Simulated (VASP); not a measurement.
# GaAs: relaxation of the cell

GaAs, F-43m (no. 216), 2 atoms in the cell. R2SCAN; PAW potentials As, Ga_d (PBE set).

## Input

INCAR.step1:
```
PREC     = Accurate       # precision mode
ENCUT    = 510            # plane-wave cutoff, eV
EDIFF    = 1E-8           # SCF threshold, eV
ISMEAR   = 0              # smearing method
SIGMA    = 0.02           # smearing width, eV
LREAL    = F              # projectors in reciprocal space
LASPH    = T              # aspherical terms in the spheres
ALGO     = Normal         # electronic algorithm
NELM     = 120            # most SCF steps
LWAVE    = F              # write WAVECAR
LCHARG   = F              # write CHGCAR
METAGGA  = R2SCAN         # meta-GGA
LMIXTAU  = T            
IBRION   = 2              # ionic algorithm
ISIF     = 3              # what is computed and relaxed
NSW      = 60             # ionic steps
EDIFFG   = -0.005         # ionic threshold
KPAR     = 2             
```

INCAR.step2, as INCAR.step1 but for:
```
- IBRION = 2
- EDIFFG = -0.005
+ IBRION = 1
+ EDIFFG = -0.001
```

KPOINTS:
```
k-points
0
Gamma
  9 9 9
```

POSCAR.step1:
```
GaAs
1.0
    0.0000000000      2.8268500000      2.8268500000
    2.8268500000      0.0000000000      2.8268500000
    2.8268500000      2.8268500000      0.0000000000
As Ga
1 1
Direct
    0.7500000000      0.7500000000      0.7500000000
    0.0000000000      0.0000000000      0.0000000000
```

Commands (each step's output is kept before the next begins):
```
cat potpaw_PBE.64/As/POTCAR potpaw_PBE.64/Ga_d/POTCAR > POTCAR
cp INCAR.step1 INCAR
cp POSCAR.step1 POSCAR
mpirun -np 2 vasp_std > vasp.out
cp CONTCAR POSCAR
cp INCAR.step2 INCAR
mpirun -np 2 vasp_std > vasp.out
```

## Result

- Volume (A^3): 45.557
- Pressure left (GPa): 0.00
- Ionic steps: 5
- SCF steps in all: 88

Ionic steps:

| Step | Energy (eV) | Volume (A^3/atom) | Pressure (GPa) | SCF steps |
|---|---|---|---|---|
| 1 | -27.05457 | 22.5896 | 0.61 | 22 |
| 2 | -27.05502 | 22.8739 | -0.30 | 17 |
| 3 | -27.05523 | 22.7667 | 0.04 | 13 |
| 4 | -27.05523 | 22.7784 | -0.00 | 12 |
| 5 | -27.05525 | 22.7784 | -0.00 | 24 |

The volume after each pass is 22.7784, 22.7784 A^3/atom.

VASP 6.6.1 took 189 s on 2 cores (AMD EPYC 9R45 (Zen 5)), a shared host.
